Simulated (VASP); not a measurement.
# What goes wrong when the modes of CdO (Monteponite) are computed with a bad input

Some phonon runs on CdO (Monteponite) get a fault in the input on purpose. Which of them show, and how? The starting structure is a measured crystal structure from the Crystallography Open Database.

Calculated with VASP 6.6.1; Kohn-Sham DFT with plane waves and PAW; LDA.

## Step 1: The starting structure

It takes space group Fm-3m (No. 225, cubic). The conventional cell has a = 4.695 Å, b = 4.695 Å, c = 4.695 Å, α = 90.00°, β = 90.00°, γ = 90.00°. Nearest to Cd lie 6 O at 2.35 Å. O has 6 Cd at 2.35 Å nearest. Farther neighbours and most contacts between anions are not listed.

Coordinates:

```cif
data_structure
_symmetry_space_group_name_H-M 'Fm-3m'
_symmetry_Int_Tables_number 225
_cell_length_a 4.6953
_cell_length_b 4.6953
_cell_length_c 4.6953
_cell_angle_alpha 90.000
_cell_angle_beta 90.000
_cell_angle_gamma 90.000
_cell_volume 103.51
loop_
_atom_site_label
_atom_site_type_symbol
_atom_site_symmetry_multiplicity
_atom_site_Wyckoff_symbol
_atom_site_fract_x
_atom_site_fract_y
_atom_site_fract_z
_atom_site_occupancy
Cd1 Cd 4 a 0.00000 0.00000 0.00000 1
O1 O 4 b 0.50000 0.00000 0.00000 1
```

## Step 2: Reference modes

The cell comes from a relaxation at this level, not shown (25.21 Å³).

INCAR reads:

```
SYSTEM = CdO
PREC = Accurate
ENCUT = 520
EDIFF = 1E-08
NELM = 100
ISMEAR = 0
SIGMA = 0.05
LREAL = .FALSE.
ALGO = Normal
GGA = CA
NBANDS = 15
LORBIT = 11
LWAVE = .FALSE.
LCHARG = .FALSE.
KPAR = 4
IBRION = 8
ISIF = 2
```

POSCAR reads:

```
CdO
1.0
    0.0000000000      2.3272327537      2.3272327537
    2.3272327537      0.0000000000      2.3272327537
    2.3272327537      2.3272327537      0.0000000000
Cd O
1 1
Direct
    0.0000000000      0.0000000000      0.0000000000
    0.5000000000      0.5000000000      0.5000000000
```

KPOINTS reads:

```
Automatic mesh
0
Gamma
12 12 12
0 0 0
```

PAW data sets: Cd and O (LDA family, release 64).

Started as:

```sh
> mpirun -np 4 vasp_std
```

Output:

```text
[banner, memory and clock lines left out]
running    4 mpi-ranks, on    1 nodes
 distrk:  each k-point on    1 cores,    4 groups
 distr:  one band on    1 cores,    1 groups

 POSCAR found type information on POSCAR CdO
 POSCAR found :  2 types and       2 ions
 LDA part: xc-table for (Slater(with rela. corr.)+CA(PZ))
 , standard interpolation
 POSCAR, INCAR and KPOINTS ok, starting setup
 FFT: planning ... GRIDC
 FFT: planning ... GRID_SOFT
 FFT: planning ... GRID
 WAVECAR not read
 entering main loop
       N       E                     dE             d eps       ncg     rms          rms(c)
DAV:   1     0.118117621345E+03    0.11812E+03   -0.10605E+04  2264   0.125E+03
DAV:   2    -0.740443909444E+01   -0.12552E+03   -0.11558E+03  2377   0.305E+02
DAV:   3    -0.110144889145E+02   -0.36100E+01   -0.36018E+01  2615   0.580E+01
DAV:   4    -0.110237349614E+02   -0.92460E-02   -0.92459E-02  2636   0.285E+00
DAV:   5    -0.110237605965E+02   -0.25635E-04   -0.25635E-04  2685   0.138E-01    0.109E+01
DAV:   6    -0.942152089581E+01    0.16022E+01   -0.46180E+00  2943   0.390E+01    0.977E+00
DAV:   7    -0.937183112574E+01    0.49690E-01   -0.66670E-01  2258   0.843E+00    0.514E+00
DAV:   8    -0.934464633818E+01    0.27185E-01   -0.12257E-01  2230   0.306E+00    0.704E-01
DAV:   9    -0.934035934619E+01    0.42870E-02   -0.86722E-03  2694   0.104E+00    0.124E-01
DAV:  10    -0.934034036509E+01    0.18981E-04   -0.84591E-04  2293   0.297E-01    0.484E-02
DAV:  11    -0.934034244580E+01   -0.20807E-05   -0.53767E-05  2622   0.872E-02    0.196E-02
DAV:  12    -0.934033979858E+01    0.26472E-05   -0.76524E-06  2408   0.346E-02    0.328E-03
DAV:  13    -0.934033980656E+01   -0.79708E-08   -0.48932E-07  2510   0.625E-03    0.128E-03
DAV:  14    -0.934033980434E+01    0.22121E-08   -0.15262E-08  1913   0.166E-03
   1 F= -.93403398E+01 E0= -.93402974E+01  d E =-.848086E-04
 Linear response reoptimize wavefunctions to high precision
DAV:   1    -0.934033980309E+01    0.12521E-08   -0.80221E-10  1598   0.285E-04
DAV:   2    -0.934033980307E+01    0.22737E-10   -0.48227E-11  1388   0.664E-05
 Linear response DOF=           2
 Linear response progress:
  Degree of freedom:   1/  2
       N       E                     dE             d eps       ncg     rms          rms(c)
RMM:   1    -0.428046149731E+00   -0.42805E+00   -0.19184E-01  7439   0.347E+00
RMM:   2    -0.426490757050E+00    0.15554E-02   -0.34713E-03  7418   0.451E-01    0.100E-01
RMM:   3    -0.425923757069E+00    0.56700E-03   -0.11411E-04  8219   0.780E-02    0.506E-02
RMM:   4    -0.425416752106E+00    0.50700E-03   -0.67838E-05  8159   0.601E-02    0.108E-02
RMM:   5    -0.425340739622E+00    0.76012E-04   -0.75642E-07  7571   0.757E-03    0.284E-03
RMM:   6    -0.425349093744E+00   -0.83541E-05   -0.74875E-08  8065   0.204E-03    0.689E-04
RMM:   7    -0.425354211563E+00   -0.51178E-05   -0.27958E-09  8390   0.418E-04    0.109E-04
RMM:   8    -0.425354387475E+00   -0.17591E-06   -0.26930E-09  8375   0.128E-04    0.510E-05
RMM:   9    -0.425354327038E+00    0.60437E-07   -0.21223E-09  8508   0.646E-05    0.248E-05
RMM:  10    -0.425354211778E+00    0.11526E-06   -0.22397E-09  8318   0.638E-05    0.755E-06
RMM:  11    -0.425354223300E+00   -0.11522E-07   -0.13533E-09  8195   0.433E-05    0.964E-07
RMM:  12    -0.425354224276E+00   -0.97633E-09    0.86356E-09  6607   0.371E-05    0.935E-08
 first order change of Fermi-energy  -0.52621E-03
 force on displaced ion       1 direction 1 :  -3.908   0.000   0.000
 Linear response progress:
  Degree of freedom:   2/  2
       N       E                     dE             d eps       ncg     rms          rms(c)
RMM:   1    -0.352751787414E+00   -0.35275E+00    0.33912E-01  9511   0.360E+00
RMM:   2    -0.351050644505E+00    0.17011E-02   -0.20940E-03  7385   0.422E-01    0.943E-02
RMM:   3    -0.351880150837E+00   -0.82951E-03   -0.18865E-04  7258   0.949E-02    0.511E-02
RMM:   4    -0.352944913970E+00   -0.10648E-02   -0.16869E-04  7245   0.891E-02    0.126E-02
RMM:   5    -0.352934933125E+00    0.99808E-05   -0.41014E-06  8050   0.173E-02    0.208E-03
RMM:   6    -0.352935136175E+00   -0.20305E-06   -0.18221E-08  8082   0.119E-03    0.139E-03
RMM:   7    -0.352934086127E+00    0.10500E-05   -0.30996E-09  7818   0.503E-04    0.109E-04
RMM:   8    -0.352933931746E+00    0.15438E-06    0.29141E-09  8127   0.112E-04    0.417E-05
RMM:   9    -0.352933646056E+00    0.28569E-06    0.24980E-09  8065   0.684E-05    0.137E-05
RMM:  10    -0.352933553675E+00    0.92381E-07    0.26163E-09  7638   0.282E-05    0.387E-06
RMM:  11    -0.352933559745E+00   -0.60700E-08    0.26440E-09  6595   0.202E-05    0.535E-07
 first order change of Fermi-energy   0.20357E-02
 force on displaced ion       2 direction 1 :  -3.846   0.000   0.000
 Linear response finished
```

Run time: 28 s. Hardware: 4 MPI ranks of Intel Xeon Platinum 8259CL at 2.50GHz (Skylake/Cascade Lake), shared host; peak memory 1.1 GiB.

Lines that name or quote the potential files are left out of all logs, and their timing lines are given in words.

Parts of OUTCAR (step 2):

```text
ion  position               nearest neighbor table
   1  0.000  0.000  0.000-   2 2.33   2 2.33   2 2.33   2 2.33   2 2.33   2 2.33
   2  0.500  0.500  0.500-   1 2.33   1 2.33   1 2.33   1 2.33   1 2.33   1 2.33

  LATTYP: Found a face centered cubic cell.
 ALAT       =     4.6544655074

 Subroutine GETGRP returns: Found 48 space group operations
 (whereof 48 operations were pure point group operations)

The static configuration has the point symmetry O_h .

 Found     72 irreducible k-points:

   k-points           NKPTS =     72   k-points in BZ     NKDIM =     72   number of bands    NBANDS=     15

   dimension x,y,z NGX =    24 NGY =   24 NGZ =   24
   dimension x,y,z NGXF=    48 NGYF=   48 NGZF=   48

   ENCUT  =  520.0 eV  38.22 Ry    6.18 a.u.   6.12  6.12  6.12*2*pi/ulx,y,z

   NELECT =      18.0000    total number of electrons

 k-points in reciprocal lattice and weights: Automatic mesh
   0.00000000  0.00000000  0.00000000       0.001
   0.08333333  0.00000000  0.00000000       0.005
   0.16666667  0.00000000  0.00000000       0.005
   0.25000000  0.00000000  0.00000000       0.005
   0.33333333  0.00000000  0.00000000       0.005
   0.41666667  0.00000000  0.00000000       0.005
   0.50000000  0.00000000  0.00000000       0.002
   0.08333333  0.08333333  0.00000000       0.003
   0.16666667  0.08333333  0.00000000       0.014
[...]
-0.33333333  0.50000000  0.16666667       0.007
  -0.25000000  0.50000000  0.25000000       0.003

 average (electrostatic) potential at core
       1 -38.2299       2 -72.9161

  Total        0.0014975      0.0014975      0.0014975     -0.0000000      0.0000000      0.0000000
  in kB        0.0951764      0.0951764      0.0951764     -0.0000000      0.0000000      0.0000000
  external PRESSURE =       0.0951764 kB  Pullay stress =       0.0000000 kB

  energy-cutoff  :      520.00
  volume of cell :       25.21
      direct lattice vectors                 reciprocal lattice vectors
     0.000000000  2.327232754  2.327232754    -0.214847440  0.214847440  0.214847440
     2.327232754  0.000000000  2.327232754     0.214847440 -0.214847440  0.214847440
     2.327232754  2.327232754  0.000000000     0.214847440  0.214847440 -0.214847440

 POSITION                                       TOTAL-FORCE (eV/Angst)
 -----------------------------------------------------------------------------------
      0.00000      0.00000      0.00000         0.000000     -0.000000      0.000000
      2.32723      2.32723      2.32723        -0.000000      0.000000     -0.000000
 -----------------------------------------------------------------------------------
    total drift:                                0.000000     -0.000000     -0.000000

 Eigenvectors and eigenvalues of the dynamical matrix
 ----------------------------------------------------

   1 f  =    8.200591 THz    51.525831 2PiTHz  273.542263 cm-1    33.914903 meV
             X         Y         Z           dx          dy          dz
      0.000000  0.000000  0.000000     0.000000    0.355451    0.000000
      2.327233  2.327233  2.327233     0.000000   -0.934695    0.000000

   2 f  =    8.200591 THz    51.525831 2PiTHz  273.542263 cm-1    33.914903 meV
             X         Y         Z           dx          dy          dz
      0.000000  0.000000  0.000000    -0.355451    0.000000    0.000000
      2.327233  2.327233  2.327233     0.934695    0.000000    0.000000

   3 f  =    8.200591 THz    51.525831 2PiTHz  273.542263 cm-1    33.914903 meV
             X         Y         Z           dx          dy          dz
      0.000000  0.000000  0.000000     0.000000    0.000000   -0.355451
      2.327233  2.327233  2.327233     0.000000    0.000000    0.934695

   4 f/i=    0.021602 THz     0.135730 2PiTHz    0.720569 cm-1     0.089339 meV
             X         Y         Z           dx          dy          dz
      0.000000  0.000000  0.000000     0.000000   -0.934695    0.000000
      2.327233  2.327233  2.327233     0.000000   -0.355451    0.000000

   5 f/i=    0.021602 THz     0.135730 2PiTHz    0.720569 cm-1     0.089339 meV
             X         Y         Z           dx          dy          dz
      0.000000  0.000000  0.000000     0.934695    0.000000    0.000000
      2.327233  2.327233  2.327233     0.355451    0.000000    0.000000

   6 f/i=    0.021602 THz     0.135730 2PiTHz    0.720569 cm-1     0.089339 meV
             X         Y         Z           dx          dy          dz
      0.000000  0.000000  0.000000     0.000000    0.000000    0.934695
      2.327233  2.327233  2.327233     0.000000    0.000000    0.355451

 ELASTIC MODULI CONTR FROM IONIC RELAXATION (kBar)
 Direction    XX          YY          ZZ          XY          YZ          ZX
 --------------------------------------------------------------------------------
 XX           0.0000      0.0000      0.0000      0.0000      0.0000      0.0000
 YY           0.0000      0.0000      0.0000      0.0000      0.0000      0.0000
 ZZ           0.0000      0.0000      0.0000      0.0000      0.0000      0.0000
 XY           0.0000      0.0000      0.0000      0.0000      0.0000      0.0000
 YZ           0.0000      0.0000      0.0000      0.0000      0.0000      0.0000
 ZX           0.0000      0.0000      0.0000      0.0000      0.0000      0.0000
 --------------------------------------------------------------------------------
```

Energies printed during the response cycles are not total energies of the cell.

Reference: the zone-centre mode is T1u 273.5 cm⁻¹.

## Step 3: Modes with finite displacements, else as the reference

Against step 2 the input has IBRION = 6, NFREE = 2 and POTIM = 0.015 (also changed: NSW).

Changes to INCAR since step 2:

```diff
@@ -15,3 +15,6 @@
 KPAR = 4
-IBRION = 8
+IBRION = 6
+NFREE = 2
+POTIM = 0.015
+NSW = 1
 ISIF = 2
```

POSCAR is that of step 2.

KPOINTS is that of step 2.

Started as:

```sh
> mpirun -np 4 vasp_std
```

Output:

```text
[... set-up lines as in an earlier step ...]
 entering main loop
       N       E                     dE             d eps       ncg     rms          rms(c)
[... 14 cycles as in an earlier step ...]
   1 F= -.93403398E+01 E0= -.93402974E+01  d E =-.848086E-04
[...]
2 F= -.93398991E+01 E0= -.93398566E+01  d E =-.848350E-04
[...]
3 F= -.93398991E+01 E0= -.93398566E+01  d E =-.848350E-04
[...]
4 F= -.93399080E+01 E0= -.93398656E+01  d E =-.848350E-04
[...]
5 F= -.93399080E+01 E0= -.93398656E+01  d E =-.848350E-04
 Finite differences progress:
  Degree of freedom:   2/  2
  Displacement:        2/  2
  Total:               4/  4
```

It took 24 s on 4 MPI ranks; peak memory 0.83 GiB.

Parts of OUTCAR (step 3):

```text
  Total        0.0096506      0.0008798      0.0008798     -0.0000000      0.0000000      0.0000000
  in kB        0.6133575      0.0559178      0.0559178     -0.0000000      0.0000000      0.0000000
  external PRESSURE =       0.2417310 kB  Pullay stress =       0.0000000 kB

 POSITION                                       TOTAL-FORCE (eV/Angst)
 -----------------------------------------------------------------------------------
      0.00000      0.00000      0.00000        -0.057972      0.000000      0.000000
      2.31223      2.32723      2.32723         0.057972      0.000000      0.000000
 -----------------------------------------------------------------------------------
    total drift:                               -0.000433      0.000001      0.000001

  FREE ENERGIE OF THE ION-ELECTRON SYSTEM (eV)
  ---------------------------------------------------
  free  energy   TOTEN  =        -9.3399080422 eV

  energy  without entropy=       -9.3398232072  energy(sigma->0) =       -9.33986562

[... 2 parts as in an earlier step ...]

[... 1 further part left out ...]
[key lines of the parts left out:]
E-fermi :   2.1229
```

The last energy, forces and stress in OUTCAR belong to the last displaced cell, not to that of POSCAR.

With finite displacements, else as the reference the mode is T1u 274.1 cm⁻¹, +0.6 cm⁻¹ from the reference.

## Step 4: Modes with a k mesh far too coarse

A slip made on purpose: a k mesh far too coarse. Against step 2 the input has a 2×2×2 mesh (also changed: NELM and KPAR).

INCAR reads:

```
SYSTEM = CdO
PREC = Accurate
ENCUT = 520
EDIFF = 1E-08
NELM = 60
ISMEAR = 0
SIGMA = 0.05
LREAL = .FALSE.
ALGO = Normal
GGA = CA
NBANDS = 15
LORBIT = 11
LWAVE = .FALSE.
LCHARG = .FALSE.
IBRION = 8
ISIF = 2
```

POSCAR is that of step 3.

KPOINTS reads:

```
Automatic mesh
0
Gamma
2 2 2
0 0 0
```

Started as:

```sh
> mpirun -np 4 vasp_std
```

Output:

```text
[banner, memory and clock lines left out]
running    4 mpi-ranks, on    1 nodes
[...]
LDA part: xc-table for (Slater(with rela. corr.)+CA(PZ))
 , standard interpolation
|                                                                             |
|           W    W    AA    RRRRR   N    N  II  N    N   GGGG   !!!           |
|           W    W   A  A   R    R  NN   N  II  NN   N  G    G  !!!           |
|           W    W  A    A  R    R  N N  N  II  N N  N  G       !!!           |
|           W WW W  AAAAAA  RRRRR   N  N N  II  N  N N  G  GGG   !            |
|           WW  WW  A    A  R   R   N   NN  II  N   NN  G    G                |
|           W    W  A    A  R    R  N    N  II  N    N   GGGG   !!!           |
|                                                                             |
|     The number of bands has been changed from the values supplied in        |
|     The orbitals not found in the WAVECAR file will be initialized with     |
|     random numbers, which is usually adequate. For correlated               |
[...]
RMM:   8    -0.425503609329E+00   -0.19006E-07   -0.34941E-11   218   0.411E-05    0.191E-05
RMM:   9    -0.425503556729E+00    0.52601E-07   -0.11394E-11   226   0.175E-05    0.303E-06
RMM:  10    -0.425503551025E+00    0.57039E-08   -0.23966E-11   186   0.366E-06    0.765E-07
 first order change of Fermi-energy  -0.12674E-07
 force on displaced ion       1 direction 1 :  -1.778   0.000   0.000
 Linear response progress:
  Degree of freedom:   2/  2
       N       E                     dE             d eps       ncg     rms          rms(c)
RMM:   1    -0.352648797300E+00   -0.35265E+00    0.35399E-01   220   0.313E+00
RMM:   2    -0.353417349239E+00   -0.76855E-03   -0.14557E-03   204   0.261E-01    0.105E-01
RMM:   3    -0.354321291380E+00   -0.90394E-03   -0.23114E-04   192   0.948E-02    0.569E-02
RMM:   4    -0.355549869535E+00   -0.12286E-02   -0.22101E-04   193   0.916E-02    0.137E-02
[...]
RMM:   9    -0.355549692363E+00    0.26480E-06   -0.17869E-12   207   0.242E-05    0.460E-06
RMM:  10    -0.355549703615E+00   -0.11252E-07    0.25031E-11   191   0.404E-06    0.154E-06
RMM:  11    -0.355549710929E+00   -0.73141E-08    0.43307E-11   145   0.131E-06    0.216E-07
 first order change of Fermi-energy  -0.20507E-08
 force on displaced ion       2 direction 1 :  -1.715   0.000   0.000
 Linear response finished
```

Wall time 4 s (4 MPI ranks); peak memory 0.42 GiB; 9.8 s of CPU time.

OUTCAR, selected parts (step 4):

```text
  Total        1.3249699      1.3249699      1.3249699      0.0000000      0.0000000     -0.0000000
  in kB       84.2106703     84.2106703     84.2106703      0.0000000      0.0000000     -0.0000000
  external PRESSURE =      84.2106703 kB  Pullay stress =       0.0000000 kB

 POSITION                                       TOTAL-FORCE (eV/Angst)
 -----------------------------------------------------------------------------------
      0.00000      0.00000      0.00000        -0.000000     -0.000000     -0.000000
      2.32723      2.32723      2.32723         0.000000      0.000000      0.000000
 -----------------------------------------------------------------------------------
    total drift:                                0.000000     -0.000000     -0.000000

[... 1 part as in an earlier step ...]

[... 1 further part left out ...]
```

With a k mesh far too coarse the mode is T1u 182.9 cm⁻¹, -90.6 cm⁻¹ from the reference.

(Part 1 of 2 ends here.)

[Lines on the potential files, build, host, timing and source positions are cut from VASP's logs without a mark.]

[Logs are printed without paths, hosts, clocks, repeated set-up lines and the standing remarks that a program may print on its own settings, such as how far it seeks lower states.]

[Hosts, paths, dates, database ids (printed as entryN), source tags and the programs' standing remarks are cut or masked in the printed files.]
